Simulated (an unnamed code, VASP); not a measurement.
## BAs in two plane-wave programs

Aim: how closely do two programs agree when they are given the same cell, functional and k mesh? The structure shown comes from an earlier run, which isn't shown and may have moved the atoms alone.

Main program and level: unnamed code; plane waves, with VASP 6.6.1 beside it; LDA.

### 1. The starting structure

Symmetry: F-43m, No. 216, cubic system. Conventional cell: a = 4.719 Å, b = 4.719 Å, c = 4.719 Å, α = 90.00°, β = 90.00°, γ = 90.00°. Nearest to B lie 4 As at 2.04 Å. Nearest to As lie 4 B at 2.04 Å. Farther neighbours are not listed.

### 2. The unnamed code: elastic constants, LDA

Unnamed-code runs on norm-conserving files, of PseudoDojo where its log says so.

Elastic constants are differences of stresses under small strains, so they test the stress and the mesh.

input.yaml reads:

```yaml
crystal:
  lattice:
    - [-2.3596872357, 0.0, 2.3596872357]
    - [0.0, 2.3596872357, 2.3596872357]
    - [-2.3596872357, 2.3596872357, 0.0]
  atoms:
    - { symbol: B, position: [0.0, 0.0, 0.0] }
    - { symbol: As, position: [0.25, 0.25, 0.25] }
kpoints:
  mp_grid: { grid: [12, 12, 12] }
hamiltonian:
  xc: lda
  pseudopotentials: { kind: nc, accuracy: standard }
scf:
  occupations: { method: fixed }
output:
  forces: true
  stress: true
  eigenvalues: true
elastic:
  mode: relaxed_ion
```

On the command line:

```console
$ dft run input.yaml --threads 4 --pin off --max-ram 8192MiB --backend cpu --events-out ev --progress --plain --runs-dir out
```

The program printed:

```text
Engine: dft, aarch64-unknown-linux-gnu
Pseudopotentials: kind: nc
Pseudopotential: B, nc, valence charge 3, recommended cutoff 1034.032677 eV (normal), B.nc.paw (PseudoDojo's, or run here from an input of PseudoDojo's; its table is named by hamiltonian.pseudopotentials.accuracy)
Pseudopotential: As, nc, valence charge 15, recommended cutoff 1088.45545 eV (normal), As.nc.paw (PseudoDojo's, or run here from an input of PseudoDojo's; its table is named by hamiltonian.pseudopotentials.accuracy)
Functional definition: SPW92
  exchange = slater_x
  correlation = pw_c
Crystal: 2 atoms, lattice volume = 26.278 Å³
Basis set: ecut = 1088.45545 eV, 2109 PW (Γ)
Bands: 13, of which v1, the nominal top of the filled ones, is band 9 counted from 1 (8 counted from 0)
Symmetry: 24 space group operations
Space group: F-43m (ITA 216), of the structure as read, at distance tolerance 3.0e-5 Å
k-points: 72 of 1728 (time reversal used)
Non-local potential: B, projectors of the file, l = 0: 2, l = 1: 2
Non-local potential: As, projectors of the file, l = 0: 2, l = 1: 2, l = 2: 2
Initial density: superposition of atomic densities (chi_scale 0.1, normalization cell, long waves kept (reshape's long-wave potential 0.00 eV rms))
Initial wavefunctions: pseudopotential atomic-orbital guess
Functional: x = slater, c = lda
SCF iter   1: F=—  HF=-2965.095962 eV  |F-HF|=—  |Δ(HF+E_count)|=         —  Δρ=8.45e-2  dr2=2.44e0  ethr=3.10e-3  ⟨swp⟩=4.3  Hψ=4841  notcnv=0  defer=125
preconditioner: auto → none  [insulator: Δε(μ)=1.845 eV  Ē_g=12.720 eV  n_scr=8 (ndim 8)  ℏωp=20.5 eV  f_vac=0.000  ε∞_Penn≈3.6]
SCF iter   2: F=—  HF=-2964.330206 eV  |F-HF|=—  |Δ(HF+E_count)|=   7.66e-1  Δρ=2.66e-2  dr2=1.60e-1  ethr=3.10e-3  ⟨swp⟩=3.0  Hψ=2096  notcnv=0  defer=122
SCF iter   3: F=—  HF=-2964.286745 eV  |F-HF|=—  |Δ(HF+E_count)|=   4.35e-2  Δρ=1.11e-2  dr2=2.02e-2  ethr=8.91e-4  ⟨swp⟩=2.6  Hψ=1333  notcnv=0  defer=136
SCF iter   4: F=—  HF=-2964.282186 eV  |F-HF|=—  |Δ(HF+E_count)|=   4.56e-3  Δρ=3.25e-3  dr2=1.76e-3  ethr=1.12e-4  ⟨swp⟩=2.0  Hψ=1111  notcnv=0  defer=135
SCF iter   5: F=—  HF=-2964.281829 eV  |F-HF|=—  |Δ(HF+E_count)|=   3.58e-4  Δρ=3.84e-4  dr2=2.10e-5  ethr=9.76e-6  ⟨swp⟩=2.8  Hψ=1393  notcnv=0  defer=135
SCF iter   6: F=—  HF=-2964.281831 eV  |F-HF|=—  |Δ(HF+E_count)|=   2.62e-6  Δρ=5.56e-5  dr2=4.42e-7  ethr=1.17e-7  ⟨swp⟩=2.0  Hψ=1499  notcnv=0  defer=106
SCF iter   7: F=—  HF=-2964.281834 eV  |F-HF|=—  |Δ(HF+E_count)|=   2.54e-6  Δρ=9.55e-6  dr2=1.23e-8  ethr=2.45e-9  ⟨swp⟩=2.4  Hψ=1414  notcnv=0  defer=62
SCF iter   8: F=—  HF=-2964.281834 eV  |F-HF|=—  |Δ(HF+E_count)|=   4.60e-9  Δρ=1.27e-6  dr2=1.04e-10  ethr=6.86e-11  ⟨swp⟩=2.2  Hψ=1447  notcnv=0  defer=63
SCF iter   9: F=—  HF=-2964.281834 eV  |F-HF|=—  |Δ(HF+E_count)|=  1.46e-11  Δρ=1.34e-7  dr2=1.69e-12  ethr=5.80e-13 (applied; sched 1.00e-12)  ⟨swp⟩=2.2  Hψ=1556  notcnv=0  defer=63
SCF iter  10: F=-2964.281834 eV  HF=-2964.281834 eV  |F-HF|=9.09e-13  |Δ(HF+E_count)|=    0.00e0  Δρ=2.42e-8  dr2=3.05e-14  ethr=1.00e-12  ⟨swp⟩=7.1  Hψ=4644  notcnv=0
SCF 1 converged in 10 iterations: F = -2964.281834 eV  dr2 = 3.05e-14
Crystal: 2 atoms, lattice volume = 26.173 Å³
Symmetry: 8 space group operations
k-points: 163 of 1728 (time reversal used)
Initial density: handed on by an earlier stage of this run
Initial wavefunctions: those handed on with the density
iter 1 solved again at ethr=1.03e-6 eV; its pass at ethr=3.10e-3 eV (dr2=1.85e-4 eV) is discarded
SCF iter   1: F=—  HF=-2964.280718 eV  |F-HF|=—  |Δ(HF+E_count)|=         —  Δρ=7.24e-4  dr2=1.89e-4  ethr=1.03e-6  ⟨swp⟩=2.3  Hψ=13508  notcnv=0  defer=270
preconditioner: auto → none  [insulator: Δε(μ)=1.054 eV  Ē_g=12.679 eV  n_scr=8 (ndim 8)  ℏωp=20.5 eV  f_vac=0.000  ε∞_Penn≈3.6]
SCF iter   2: F=—  HF=-2964.280661 eV  |F-HF|=—  |Δ(HF+E_count)|=   5.75e-5  Δρ=1.84e-4  dr2=9.32e-6  ethr=1.03e-6  ⟨swp⟩=2.0  Hψ=2646  notcnv=0  defer=228
SCF iter   3: F=—  HF=-2964.280657 eV  |F-HF|=—  |Δ(HF+E_count)|=   3.91e-6  Δρ=7.47e-5  dr2=1.07e-6  ethr=5.18e-8  ⟨swp⟩=2.0  Hψ=2706  notcnv=0  defer=46
SCF iter   4: F=—  HF=-2964.280657 eV  |F-HF|=—  |Δ(HF+E_count)|=   4.53e-7  Δρ=1.89e-5  dr2=5.61e-8  ethr=5.96e-9  ⟨swp⟩=1.3  Hψ=2254  notcnv=0  defer=6
SCF iter   5: F=—  HF=-2964.280657 eV  |F-HF|=—  |Δ(HF+E_count)|=   1.87e-9  Δρ=1.82e-6  dr2=5.04e-10  ethr=3.12e-10  ⟨swp⟩=1.7  Hψ=2460  notcnv=0  defer=6
SCF iter   6: F=—  HF=-2964.280657 eV  |F-HF|=—  |Δ(HF+E_count)|=  1.31e-10  Δρ=1.39e-7  dr2=2.43e-12  ethr=2.80e-12  ⟨swp⟩=2.7  Hψ=3791  notcnv=0  defer=6
SCF iter   7: F=-2964.280657 eV  HF=-2964.280657 eV  |F-HF|=9.09e-13  |Δ(HF+E_count)|=  2.73e-12  Δρ=2.38e-8  dr2=4.80e-14  ethr=1.00e-12  ⟨swp⟩=5.2  Hψ=7884  notcnv=0
SCF 2 converged in 7 iterations: F = -2964.280657 eV  dr2 = 4.80e-14
Crystal: 2 atoms, lattice volume = 26.383 Å³
iter 1 solved again at ethr=5.45e-11 eV; its pass at ethr=3.10e-3 eV (dr2=9.81e-9 eV) is discarded
[...]
SCF iter   4: F=—  HF=-2964.281785 eV  |F-HF|=—  |Δ(HF+E_count)|=  8.78e-11  Δρ=7.68e-7  dr2=8.77e-11  ethr=1.09e-11  ⟨swp⟩=2.3  Hψ=6036  notcnv=0  defer=546
SCF iter   5: F=—  HF=-2964.281785 eV  |F-HF|=—  |Δ(HF+E_count)|=  3.59e-11  Δρ=1.33e-7  dr2=1.26e-12  ethr=4.87e-13 (applied; sched 1.00e-12)  ⟨swp⟩=2.4  Hψ=5801  notcnv=0  defer=546
SCF iter   6: F=-2964.281785 eV  HF=-2964.281785 eV  |F-HF|=4.55e-13  |Δ(HF+E_count)|=    0.00e0  Δρ=2.31e-8  dr2=9.60e-14  ethr=1.00e-12  ⟨swp⟩=5.1  Hψ=13228  notcnv=0
SCF 14 converged in 6 iterations: F = -2964.281785 eV  dr2 = 9.60e-14
relax step   2: F+E_penalty+E_count = -2964.28178455 eV  Δ(F+E_penalty+E_count) = -7.477e-6 eV  max|allowed force component| = 5.891e-8 eV/Å  Δτ_max = 0.0005 Å  (6 SCF iters, accepted)
[...]
relax step   1: F+E_penalty+E_count = -2964.28159944 eV  Δ(F+E_penalty+E_count) = +0.000e0 eV  max|allowed force component| = 3.219e-2 eV/Å  Δτ_max = 0.0000 Å  (9 SCF iters, accepted)
[...]
relax step   2: F+E_penalty+E_count = -2964.28162935 eV  Δ(F+E_penalty+E_count) = -2.991e-5 eV  max|allowed force component| = 7.887e-7 eV/Å  Δτ_max = 0.0009 Å  (7 SCF iters, accepted)
iter 1 solved again at ethr=1.00e-12 eV; its pass at ethr=3.10e-3 eV (dr2=5.15e-14 eV) is discarded
SCF iter   1: F=—  HF=-2964.281629 eV  |F-HF|=—  |Δ(HF+E_count)|=         —  Δρ=1.84e-8  dr2=5.03e-14  ethr=1.00e-12  ⟨swp⟩=2.1  Hψ=20111  notcnv=0
SCF iter   2: F=-2964.281629 eV  HF=-2964.281629 eV  |F-HF|=1.36e-12  |Δ(HF+E_count)|=  9.09e-13  Δρ=5.90e-9  dr2=2.66e-15  ethr=1.00e-12  ⟨swp⟩=5.0  Hψ=13138  notcnv=0
SCF 18 converged in 2 iterations: F = -2964.281629 eV  dr2 = 2.66e-15
SCF converged after 10 iterations
Free energy (F): -2964.281834 eV
Harris-Foulkes:  -2964.281834 eV  (|F-HF|=9.09e-13)
Internal energy: -2964.281834 eV  (E = F + TS)
E sigma→0 (E₀):  -2964.281834 eV
Fermi energy:    11.655284 eV
--- Per-component energies (eV) ---
  E_band       = -203.966446
  E_kinetic    = 2128.301406
  E_local      = -2109.352614  (includes V_loc(G=0)·N_el)
  E_nonlocal   = -1384.073391
  E_hartree    = 818.394656
  E_xc         = -670.704462
  E_vxc        = -475.631164  (∫ρ·V_xc dr)
  E_ewald      = -1746.847429
  E_smearing   = -0.000000  (= −TS)
  E_closure    = 0.000000  (closes the sum)
  Σ components = -2964.281834   (vs F -2964.281834, Δ=0.00e0)
--- Forces (eV/Å), atoms counted from 1 ---
  atom   1  B     -0.00000000    -0.00000000     0.00000000
  atom   2  As     0.00000000     0.00000000    -0.00000000
  max |Σ_I F_I| component: 2.72e-17 eV/Å
--- Stress (GPa, compression-positive) ---
        1.199123      -0.000000       0.000000
        0.000000       1.199123       0.000000
        0.000000       0.000000       1.199123
  P = ⅓ Tr σ = 1.1991 GPa (11.991 kbar)
--- Band table (eV; the first three rows and the last of 72) ---
  k-point 0: bands = [... 5 lower, -4.0712, 11.6553, 11.6553, 11.6553, 14.9683, 14.9683, 14.9683, 16.7748]
  k-point 1: bands = [... 5 lower, -3.9537, 10.6063, 11.4280, 11.4280, 15.1554, 15.2665, 15.2665, 17.3508]
  k-point 2: bands = [... 5 lower, -3.6049, 8.6490, 10.9496, 10.9496, 15.0932, 15.8828, 15.8828, 18.5926]
  k-point 71: bands = [... 5 lower, 0.4088, 3.5643, 5.9385, 6.2410, 16.8836, 17.7257, 18.4624, 18.9491]
--- Elastic constants: 2 strain directions × 4 members + reference (group order 24) ---
  dense FFT box of the reference and of every strained cell: 36×36×36
  strains applied: 11, 23; error gains: componentwise 1.00 (the most a stress slope's error grows in a printed constant), spectral 1.73 (1 for all six strains in a standard setting)
  C = ∂σ_k/∂η_j (tension-positive GPa; Voigt order 11 22 33 23 13 12):
       295.392     79.625     79.625     -0.000      0.000      0.000
        79.625    295.392     79.625     -0.000      0.000      0.000
        79.625     79.625    295.392     -0.000      0.000      0.000
         0.000     -0.000     -0.000    158.497      0.000      0.000
         0.000      0.000     -0.000     -0.000    158.497     -0.000
         0.000      0.000      0.000      0.000     -0.000    158.497
  reference stress σ⁰ (GPa):     -1.199     -1.199     -1.199     -0.000     -0.000      0.000
  C* (energy form; C + prestress term) asymmetry max|C*_kj − C*_jk| = 4.263e-14 GPa — a small one proves nothing (zero by symmetry where the batch's group is 432, −43m or m−3m); a large one is finite-difference/SCF noise where every solve meets its electron count
  moduli (Voigt/Reuss/Hill, GPa): K = 151.55/151.55/151.55   G = 138.25/133.45/135.85   E = 313.79   ν = 0.155
  mechanically stable: yes (min eigenvalue of sym C = 158.50 GPa)
  strain η (Voigt 11):  stress-route row diagonal C_11 = 295.39 GPa, energy-path curvature d²(F+E_count+ΔE)/dδ²/Ω₀ = 295.38 GPa
    cells at ±δ against ±2δ: C21 79.64 and 79.67 GPa, apart by 0.01 % of the column's largest entry
         δ    σ_11 (GPa)             F (eV)   n_scf  n_hpsi   n_pw
    -4.000e-3      -2.3861       -2964.2806574       7   36749   2164   relax 0 steps, max|allowed force component| 2.86e-17 eV/Å
    -2.000e-3      -1.7913       -2964.2813434       3   26587   2164   relax 0 steps, max|allowed force component| 4.35e-16 eV/Å
     2.000e-3      -0.6097       -2964.2821325       3   28387   2172   relax 0 steps, max|allowed force component| 6.94e-18 eV/Å
     4.000e-3      -0.0230       -2964.2822353       5   30977   2180   relax 0 steps, max|allowed force component| 1.04e-17 eV/Å
  strain η (Voigt 23):  stress-route row diagonal C_44 = 158.50 GPa, energy-path curvature d²(F+E_count+ΔE)/dδ²/Ω₀ = 159.08 GPa
    cells at ±δ against ±2δ: C44 158.50 and 158.50 GPa, apart by 0.00 % of the column's largest entry
         δ    σ_23 (GPa)             F (eV)   n_scf  n_hpsi   n_pw
    -4.000e-3      -0.6340       -2964.2816293       2   34634   2168   relax 3 steps, max|allowed force component| 8.52e-8 eV/Å
    -2.000e-3      -0.3170       -2964.2817845       2   34828   2168   relax 2 steps, max|allowed force component| 2.92e-7 eV/Å
     2.000e-3       0.3170       -2964.2817845       2   35857   2168   relax 2 steps, max|allowed force component| 5.89e-8 eV/Å
     4.000e-3       0.6340       -2964.2816293       2   35808   2168   relax 2 steps, max|allowed force component| 7.89e-7 eV/Å
```

Wall time 73 s (4 threads of Arm Neoverse V2, shared host); peak memory 0.61 GiB.

The column dr2 measures how far the density is from self-consistency, as an energy; F and HF (Harris–Foulkes) agree once it is small.

(Part 1 of 2 ends here.)

[Lines on the potential files, build, host, timing and source positions are cut from VASP's logs without a mark.]

[Logs are printed without paths, hosts, clocks, repeated set-up lines and the standing remarks that a program may print on its own settings, such as how far it seeks lower states.]

[Hosts, paths, dates, database ids (printed as entryN), source tags and the programs' standing remarks are cut or masked in the printed files.]

[VASP runs that did not converge can be left out without a line of their own.]
